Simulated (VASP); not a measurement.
# Cu3Pd (Pm-3m) in VASP: notebook

Runs on Cu3Pd. Level: r2SCAN. Tasks: single point.

Everything below comes from runs of VASP 6.6.1. Logs are shortened: lines on timing, memory, paths and dates and some standing lists are left out, and cuts for length are marked.

## Step 1: The cell of the first run

Symmetry: Pm-3m, No. 221, cubic system. Conventional cell: a = 3.690 Å, b = 3.690 Å, c = 3.690 Å, α = 90.00°, β = 90.00°, γ = 90.00°. Within 3.4 Å of Cu (site symmetry 4/mmm) lie 8 Cu at 2.61 Å and 4 Pd at 2.61 Å. Pd (site symmetry m-3m) has 12 Cu at 2.61 Å within 3.4 Å.

## Step 2: Single point, r2SCAN

Input file POSCAR:

```
Cu3Pd
1.0
    3.6900000000      0.0000000000      0.0000000000
    0.0000000000      3.6900000000      0.0000000000
    0.0000000000      0.0000000000      3.6900000000
Cu Pd
3 1
Direct
    0.0000000000      0.5000000000      0.5000000000
    0.5000000000      0.0000000000      0.5000000000
    0.5000000000      0.5000000000      0.0000000000
    0.0000000000      0.0000000000      0.0000000000
```

Input file INCAR.step1:

```
ALGO = Normal
EDIFF = 1E-4
ENCUT = 520
GGA = PE
ISMEAR = 0
LASPH = T
LCHARG = F
LREAL = F
LWAVE = T
NBANDS = 30
NELM = 100
PREC = Accurate
SIGMA = 0.1
```

Input file INCAR.step2:

```
ALGO = Normal
EDIFF = 1E-6
ENCUT = 520
ISIF = 2
ISMEAR = 0
ISTART = 1
LASPH = T
LCHARG = T
LELF = T
LMIXTAU = T
LREAL = F
LVHAR = T
LWAVE = F
METAGGA = R2SCAN
NBANDS = 30
NELM = 100
PREC = Accurate
SIGMA = 0.1
```

Input file KPOINTS:

```
k-points
0
Gamma
  6 6 6
```

Potentials or basis: VASP PAW PBE potentials, release 64 (Cu, Pd).

Command:

```
> cat potpaw_PBE.64/Cu/POTCAR potpaw_PBE.64/Pd/POTCAR > POTCAR
> cp INCAR.step1 INCAR
> mpirun -np 1 vasp_std > vasp.out
> cp INCAR.step2 INCAR
> mpirun -np 1 vasp_std > vasp.out
```

OUTCAR:

```text
EDIFF = 1E-6
   ENCUT = 520
   ISIF = 2
   ISMEAR = 0
   ISTART = 1
   LASPH = T
   LREAL = F
   METAGGA = R2SCAN
   NELM = 100
   PREC = Accurate

 ion  position               nearest neighbor table
   1  0.000  0.500  0.500-   2 2.61   3 2.61   4 2.61   3 2.61   4 2.61   2 2.61   4 2.61   4 2.61
                             2 2.61   3 2.61   3 2.61   2 2.61
   2  0.500  0.000  0.500-   1 2.61   3 2.61   4 2.61   3 2.61   4 2.61   1 2.61   3 2.61   3 2.61
                             1 2.61   4 2.61   4 2.61   1 2.61
   3  0.500  0.500  0.000-   1 2.61   2 2.61   4 2.61   1 2.61   2 2.61   2 2.61   4 2.61   2 2.61
                             1 2.61   4 2.61   1 2.61   4 2.61
   4  0.000  0.000  0.000-   1 2.61   2 2.61   3 2.61   1 2.61   2 2.61   1 2.61   3 2.61   1 2.61
                             2 2.61   3 2.61   2 2.61   3 2.61

  LATTYP: Found a simple cubic cell.
 ALAT       =     3.6900000000

  Lattice vectors:

 A1 = (   3.6900000000,   0.0000000000,   0.0000000000)
 A2 = (   0.0000000000,   3.6900000000,   0.0000000000)
 A3 = (   0.0000000000,   0.0000000000,   3.6900000000)

Analysis of symmetry for initial positions (statically):
=====================================================================
 Subroutine PRICEL returns:
 Original cell was already a primitive cell.

 Routine SETGRP: Setting up the symmetry group for a
 simple cubic supercell.

 Subroutine GETGRP returns: Found 48 space group operations
 (whereof 48 operations were pure point group operations)
 out of a pool of 48 trial point group operations.

The static configuration has the point symmetry O_h .

Analysis of symmetry for dynamics (positions and initial velocities):
=====================================================================
 Subroutine PRICEL returns:
 Original cell was already a primitive cell.

 Routine SETGRP: Setting up the symmetry group for a
 simple cubic supercell.

 Subroutine GETGRP returns: Found 48 space group operations
 (whereof 48 operations were pure point group operations)
 out of a pool of 48 trial point group operations.

The dynamic configuration has the point symmetry O_h .

 Subroutine INISYM returns: Found 48 space group operations
 (whereof 48 operations are pure point group operations),
 and found     1 'primitive' translations

----------------------------------------------------------------------------------------

                                     Primitive cell

  volume of cell :      50.2434

  direct lattice vectors                    reciprocal lattice vectors
     3.690000000  0.000000000  0.000000000     0.271002710  0.000000000  0.000000000
     0.000000000  3.690000000  0.000000000     0.000000000  0.271002710  0.000000000
     0.000000000  0.000000000  3.690000000     0.000000000  0.000000000  0.271002710

  length of vectors
     3.690000000  3.690000000  3.690000000     0.271002710  0.271002710  0.271002710

  position of ions in fractional coordinates (direct lattice)
     0.000000000  0.500000000  0.500000000
     0.500000000  0.000000000  0.500000000
     0.500000000  0.500000000  0.000000000
     0.000000000  0.000000000  0.000000000

  ion indices of the primitive-cell ions
   primitive index   ion index
                 1           1
                 2           2
                 3           3
                 4           4

----------------------------------------------------------------------------------------

 KPOINTS: k-points

Automatic generation of k-mesh.
 Grid dimensions read from file:
 generate k-points for:    6    6    6

 Generating k-lattice:

  Cartesian coordinates                     Fractional coordinates (reciprocal lattice)
     0.045167118  0.000000000  0.000000000     0.166666667  0.000000000  0.000000000
     0.000000000  0.045167118  0.000000000     0.000000000  0.166666667  0.000000000
     0.000000000  0.000000000  0.045167118     0.000000000  0.000000000  0.166666667

  Length of vectors
     0.045167118  0.045167118  0.045167118

  Shift w.r.t. Gamma in fractional coordinates (k-lattice)
     0.000000000  0.000000000  0.000000000

 Subroutine IBZKPT returns following result:
 ===========================================

 Found     20 irreducible k-points:

 Following reciprocal coordinates:
            Coordinates               Weight
  0.000000  0.000000  0.000000      1.000000
  0.166667  0.000000  0.000000      6.000000
  0.333333  0.000000  0.000000      6.000000
  0.500000  0.000000  0.000000      3.000000
  0.166667  0.166667  0.000000     12.000000
  0.333333  0.166667  0.000000     24.000000
[... 12 lines left out ...]
  0.500000  0.500000  0.333333      6.000000
  0.500000  0.500000  0.500000      1.000000
   k-points           NKPTS =     20   k-points in BZ     NKDIM =     20   number of bands    NBANDS=     30
   number of dos      NEDOS =    301   number of ions     NIONS =      4
   total plane-waves  NPLWV =  21952
   dimension x,y,z NGX =    28 NGY =   28 NGZ =   28
   dimension x,y,z NGXF=    56 NGYF=   56 NGZF=   56
   ions per type =               3   1
   NGX,Y,Z   is equivalent  to a cutoff of  12.61, 12.61, 12.61 a.u.
   NGXF,Y,Z  is equivalent  to a cutoff of  25.23, 25.23, 25.23 a.u.
 SYSTEM =  unknown system
   PREC   = accura    normal or accurate (medium, high low for compatibility)
   ISTART =      1    job   : 0-new  1-cont  2-samecut
   ICHARG =      0    charge: 1-file 2-atom 10-const
   ISPIN  =      1    spin polarized calculation?
   LNONCOLLINEAR =      F non collinear calculations
   LSORBIT =      F    spin-orbit coupling
   LASPH  =      T    aspherical Exc in radial PAW
   ENCUT  =  520.0 eV  38.22 Ry    6.18 a.u.   6.86  6.86  6.86*2*pi/ulx,y,z
   NELM   =    100;   NELMIN=  2; NELMDL=  0     # of ELM steps
   EDIFF  = 0.1E-05   stopping-criterion for ELM
   LREAL  =      F    real-space projection
   EDIFFG = 0.1E-04   stopping-criterion for IOM
   NSW    =      0    number of steps for IOM
   IBRION =     -1    ionic relax: 0-MD 1-quasi-New 2-CG
   NFREE  =      0    steps in history (QN), initial steepest desc. (CG)
   ISIF   =      2    stress and relaxation
   ISYM   =      2    0-nonsym 1-usesym 2-fastsym
   POTIM  = 0.5000    time-step for ionic-motion
   TEBEG  =    0.0;   TEEND  =   0.0 temperature during run
   PSTRESS=    0.0 pullay stress
   NELECT =      43.0000    total number of electrons
   NUPDOWN=      -1.0000    fix difference up-down
   EMIN   =  10.00;   EMAX   =-10.00  energy-range for DOS
   EFERMI =   0.00;   METHOD = LEGACY
   ISMEAR =     0;   SIGMA  =   0.10  broadening in eV -4-tet -1-fermi 0-gaus
   EFERMI_NEDOS =   21; number of points for ismear=-14 and -15
   IALGO  =     38    algorithm
   IMIX   =      4    mixing-type and parameters
     AMIX     =   0.40;   BMIX     =  1.00
     AMIX_MAG =   1.60;   BMIX_MAG =  1.00
  volume/ion in A,a.u.               =      12.56        84.76
  Fermi-wavevector in a.u.,A,eV,Ry     =   1.554311  2.937222 32.870084  2.415883
  Thomas-Fermi vector in A             =   2.658416
   LORBIT       =      0    0 simple, 1 ext, 2 COOP (PROOUT), +10 PAW based schemes
   METAGGA = R2SCAN    functional components
   LHFCALC =     F    Hartree Fock is set to
   AEXX    =    0.0000 exact exchange contribution
   IVDW    =     0    specifies the selected vdW correction
   LEPSILON=     F    determine dielectric tensor
   LRPA    =     F    only Hartree local field effects (RPA)
 non-spin polarized calculation
 Gauss-broadening in eV      SIGMA  =   0.10
  energy-cutoff  :      520.00
  volume of cell :       50.24
 maximum number of plane-waves:      1376
 NGX is ok and might be reduce to    28
   NGX = 13   NGY = 13   NGZ = 13

 number of electron      43.0000104 magnetization

 Free energy of the ion-electron system (eV)
  ---------------------------------------------------
  ext. energy  EPLUGINS =         0.00000000
  ---------------------------------------------------
  free energy    TOTEN  =       -55.85723550 eV

  energy without entropy =      -55.84628791  energy(sigma->0) =      -55.85176171

 E-fermi :   7.9166     XC(G=0): -13.8237

 val. band max:        7.9138213162   @ k =   0.5000   0.5000   0.3333
 cond. band min:       7.9360570724   @ k =   0.5000   0.5000   0.0000
 fundamental gap:      0.0222357562
 Fermi energy:         7.9165693175

 k-point     1 :       0.0000    0.0000    0.0000
  band No.  band energies     occupation
      1      -0.9168      2.00000
      2       2.6084      2.00000
      3       2.6084      2.00000
      4       3.3572      2.00000
      5       3.3572      2.00000
      6       3.3572      2.00000
[... 22 lines left out ...]
     29      20.7063      0.00000
     30      20.7063      0.00000

 k-point     2 :       0.1667    0.0000    0.0000
  band No.  band energies     occupation
      1      -0.5692      2.00000
      2       2.7388      2.00000
      3       2.7662      2.00000
      4       3.4565      2.00000
      5       3.4753      2.00000
      6       3.4753      2.00000
[... 22 lines left out ...]
     29      20.0747      0.00000
     30      20.0747      0.00000

 k-point     3 :       0.3333    0.0000    0.0000
  band No.  band energies     occupation
      1       0.4206      2.00000
      2       2.7579      2.00000
      3       3.1371      2.00000
      4       3.7187      2.00000
      5       3.8235      2.00000
      6       3.8235      2.00000
[... 22 lines left out ...]
     29      18.9670      0.00000
     30      19.7745      0.00000

 k-point     4 :       0.5000    0.0000    0.0000
  band No.  band energies     occupation
      1       1.7862      2.00000
      2       1.8226      2.00000
      3       3.3661      2.00000
      4       3.9398      2.00000
      5       4.1724      2.00000
      6       4.2168      2.00000
[... 22 lines left out ...]
     29      18.5725      0.00000
     30      18.9813      0.00000

 k-point     5 :       0.1667    0.1667    0.0000
  band No.  band energies     occupation
      1      -0.2313      2.00000
      2       2.8934      2.00000
      3       2.9104      2.00000
      4       3.5279      2.00000
      5       3.5749      2.00000
      6       3.6065      2.00000
[... 22 lines left out ...]
     29      20.2977      0.00000
     30      20.5486      0.00000
[... 394 lines left out ...]
     29      24.0530      0.00000
     30      24.0530      0.00000

 k-point    18 :       0.5000    0.3333    0.3333
  band No.  band energies     occupation
      1       2.4963      2.00000
      2       2.7250      2.00000
      3       2.8741      2.00000
      4       3.7244      2.00000
      5       4.5792      2.00000
      6       4.8355      2.00000
[... 22 lines left out ...]
     29      25.1083      0.00000
     30      25.3038      0.00000

 k-point    19 :       0.5000    0.5000    0.3333
  band No.  band energies     occupation
      1       2.5365      2.00000
      2       2.6663      2.00000
      3       2.6663      2.00000
      4       3.6161      2.00000
      5       4.7695      2.00000
      6       4.9980      2.00000
[... 22 lines left out ...]
     29      26.3748      0.00000
     30      26.3781      0.00000

 k-point    20 :       0.5000    0.5000    0.5000
  band No.  band energies     occupation
      1       2.4881      2.00000
      2       2.4881      2.00000
      3       2.4881      2.00000
      4       3.5385      2.00000
      5       4.9078      2.00000
      6       4.9078      2.00000
[... 22 lines left out ...]
     29      28.3359      0.00000
     30      28.3359      0.00000

------------------------ aborting loop because EDIFF is reached ----------------------------------------

  FORCE on cell =-STRESS in cart. coord.  units (eV):
  Direction    XX          YY          ZZ          XY          YZ          ZX
  --------------------------------------------------------------------------------------
  -------------------------------------------------------------------------------------
  Total       -0.5198377     -0.5198377     -0.5198377      0.0000000      0.0000000     -0.0000000
  in kB      -16.5767441    -16.5767441    -16.5767441      0.0000000      0.0000000     -0.0000000
  external PRESSURE =     -16.5767441 kB  Pullay stress =       0.0000000 kB

 VOLUME and BASIS-vectors are now :
 -----------------------------------------------------------------------------
  energy-cutoff  :      520.00
  volume of cell :       50.24
      direct lattice vectors                 reciprocal lattice vectors
     3.690000000  0.000000000  0.000000000     0.271002710  0.000000000  0.000000000
     0.000000000  3.690000000  0.000000000     0.000000000  0.271002710  0.000000000
     0.000000000  0.000000000  3.690000000     0.000000000  0.000000000  0.271002710

 POSITION                                       TOTAL-FORCE (eV/Angst)
 -----------------------------------------------------------------------------------
      0.00000      1.84500      1.84500         0.000000      0.000000      0.000000
      1.84500      0.00000      1.84500         0.000000      0.000000      0.000000
      1.84500      1.84500      0.00000         0.000000      0.000000      0.000000
      0.00000      0.00000      0.00000         0.000000      0.000000      0.000000
 -----------------------------------------------------------------------------------
    total drift:                                0.000000      0.000000      0.000000

  FREE ENERGIE OF THE ION-ELECTRON SYSTEM (eV)
  ---------------------------------------------------
  free  energy   TOTEN  =       -55.8572355041 eV

  energy  without entropy=      -55.8462879092  energy(sigma->0) =      -55.85176171
```

Run time: 2.7 min. Hardware: 1 thread of Intel Xeon 8259CL, shared host; peak memory 0.18 GiB.

What came out:

| Property | Result |
| --- | --- |
| Free energy | -55.8572 eV |
| Pressure | -1.7 GPa |
| Band gap on the k mesh | zero (an odd number of electrons rules out a gap without spin polarisation) |

Caveat: the PAW data sets were made with another functional, which shifts forces and pressure a little.

## Step 3: Single point, r2SCAN (10.89 Å³/atom)

This run uses another cell than the first one, of 10.89 Å³/atom.

Input file POSCAR:

```
Cu3Pd
1.0
    3.5189925693      0.0000000000      0.0000000000
    0.0000000000      3.5189925693      0.0000000000
    0.0000000000      0.0000000000      3.5189925693
Cu Pd
3 1
Direct
    0.0000000000      0.5000000000      0.5000000000
    0.5000000000      0.0000000000      0.5000000000
    0.5000000000      0.5000000000      0.0000000000
    0.0000000000      0.0000000000      0.0000000000
```

Input file INCAR.step1:

```
PREC = Accurate ; ENCUT = 520
ISMEAR = 0 ; SIGMA = 0.1
LREAL = F ; LASPH = T
NELM = 80 ; NBANDS = 30
GGA = PE ; ALGO = Normal
EDIFF = 1E-4 ; LWAVE = T
LCHARG = F
```

Input file INCAR.step2:

```
PREC = Accurate ; ENCUT = 520
EDIFF = 1E-6 ; ISMEAR = 0
SIGMA = 0.1 ; LREAL = F
LASPH = T ; NELM = 80
ALGO = Normal ; ISIF = 2
LWAVE = F ; LCHARG = F
METAGGA = R2SCAN ; LMIXTAU = T
NBANDS = 30 ; ISTART = 1
```

Input file KPOINTS:

```
regular mesh
0
Gamma
  12 12 12
```

Potentials or basis: VASP PAW PBE potentials, release 64 (Cu, Pd).

Command:

```
> cat potpaw_PBE.64/Cu/POTCAR potpaw_PBE.64/Pd/POTCAR > POTCAR
> cp INCAR.step1 INCAR
> mpirun -np 1 vasp_std > vasp.out
> cp INCAR.step2 INCAR
> mpirun -np 1 vasp_std > vasp.out
```

OUTCAR:

```text
PREC = Accurate
   ENCUT = 520
   EDIFF = 1E-6
   ISMEAR = 0
   LREAL = F
   LASPH = T
   NELM = 80
   ISIF = 2
   METAGGA = R2SCAN
   ISTART = 1

 ion  position               nearest neighbor table
   1  0.000  0.500  0.500-   2 2.49   3 2.49   4 2.49   3 2.49   4 2.49   2 2.49   4 2.49   4 2.49
                             2 2.49   3 2.49   3 2.49   2 2.49
   2  0.500  0.000  0.500-   1 2.49   3 2.49   4 2.49   3 2.49   4 2.49   1 2.49   3 2.49   3 2.49
                             1 2.49   4 2.49   4 2.49   1 2.49
   3  0.500  0.500  0.000-   1 2.49   2 2.49   4 2.49   1 2.49   2 2.49   2 2.49   4 2.49   2 2.49
[... 997 lines left out ...]
  --------------------------------------------------------------------------------------
  -------------------------------------------------------------------------------------
  Total        8.4664919      8.4664919      8.4664919      0.0000000     -0.0000000      0.0000000
  in kB      311.2855990    311.2855990    311.2855990      0.0000000     -0.0000000      0.0000000
  external PRESSURE =     311.2855990 kB  Pullay stress =       0.0000000 kB

 VOLUME and BASIS-vectors are now :
 -----------------------------------------------------------------------------
  energy-cutoff  :      520.00
  volume of cell :       43.58
      direct lattice vectors                 reciprocal lattice vectors
     3.518992569  0.000000000  0.000000000     0.284172240  0.000000000  0.000000000
     0.000000000  3.518992569  0.000000000     0.000000000  0.284172240  0.000000000
     0.000000000  0.000000000  3.518992569     0.000000000  0.000000000  0.284172240

 POSITION                                       TOTAL-FORCE (eV/Angst)
 -----------------------------------------------------------------------------------
      0.00000      1.75950      1.75950         0.000000      0.000000      0.000000
      1.75950      0.00000      1.75950         0.000000      0.000000      0.000000
      1.75950      1.75950      0.00000         0.000000      0.000000      0.000000
      0.00000      0.00000      0.00000         0.000000      0.000000      0.000000
 -----------------------------------------------------------------------------------
    total drift:                                0.000000      0.000000      0.000000

  FREE ENERGIE OF THE ION-ELECTRON SYSTEM (eV)
  ---------------------------------------------------
  free  energy   TOTEN  =       -55.3225960626 eV

  energy  without entropy=      -55.3173501497  energy(sigma->0) =      -55.31997311
```

OSZICAR.step1:

```text
N       E                     dE             d eps       ncg     rms          rms(c)
DAV:   1     0.339792315374E+03    0.33979E+03   -0.18921E+04  5536   0.238E+03
DAV:   2     0.113699518015E+02   -0.32842E+03   -0.31124E+03  5076   0.404E+02
DAV:   3    -0.184838610176E+02   -0.29854E+02   -0.28260E+02  5622   0.154E+02
DAV:   4    -0.192586173652E+02   -0.77476E+00   -0.77351E+00  7102   0.299E+01
DAV:   5    -0.192780787812E+02   -0.19461E-01   -0.19459E-01  7720   0.352E+00    0.199E+01
DAV:   6    -0.187730675733E+02    0.50501E+00   -0.28534E+01  5644   0.155E+02    0.119E+01
DAV:   7    -0.161561757216E+02    0.26169E+01   -0.15779E+01  6408   0.926E+01    0.405E+00
DAV:   8    -0.160416209559E+02    0.11455E+00   -0.52824E-01  7274   0.917E+00    0.241E+00
DAV:   9    -0.160094020506E+02    0.32219E-01   -0.76107E-02  8706   0.444E+00    0.430E-01
DAV:  10    -0.160076702544E+02    0.17318E-02   -0.18926E-02  6662   0.158E+00    0.181E-01
DAV:  11    -0.160074353839E+02    0.23487E-03   -0.67793E-04  5820   0.535E-01    0.965E-02
DAV:  12    -0.160073494012E+02    0.85983E-04   -0.54282E-04  5632   0.323E-01
   1 F= -.16007349E+02 E0= -.16004660E+02  d E =-.537894E-02
```

It took 9.3 min on 1 thread of Intel Xeon 8259CL, shared host; peak memory 0.24 GiB.

Results:

* Free energy: -55.3226 eV
* Pressure: 31.1 GPa
* Band gap on the k mesh: zero (an odd number of electrons rules out a gap without spin polarisation)

Caveat: the cell stands under pressure; the PAW data sets were made with another functional, which shifts forces and pressure a little.

(Part 1 of 3 ends here.)
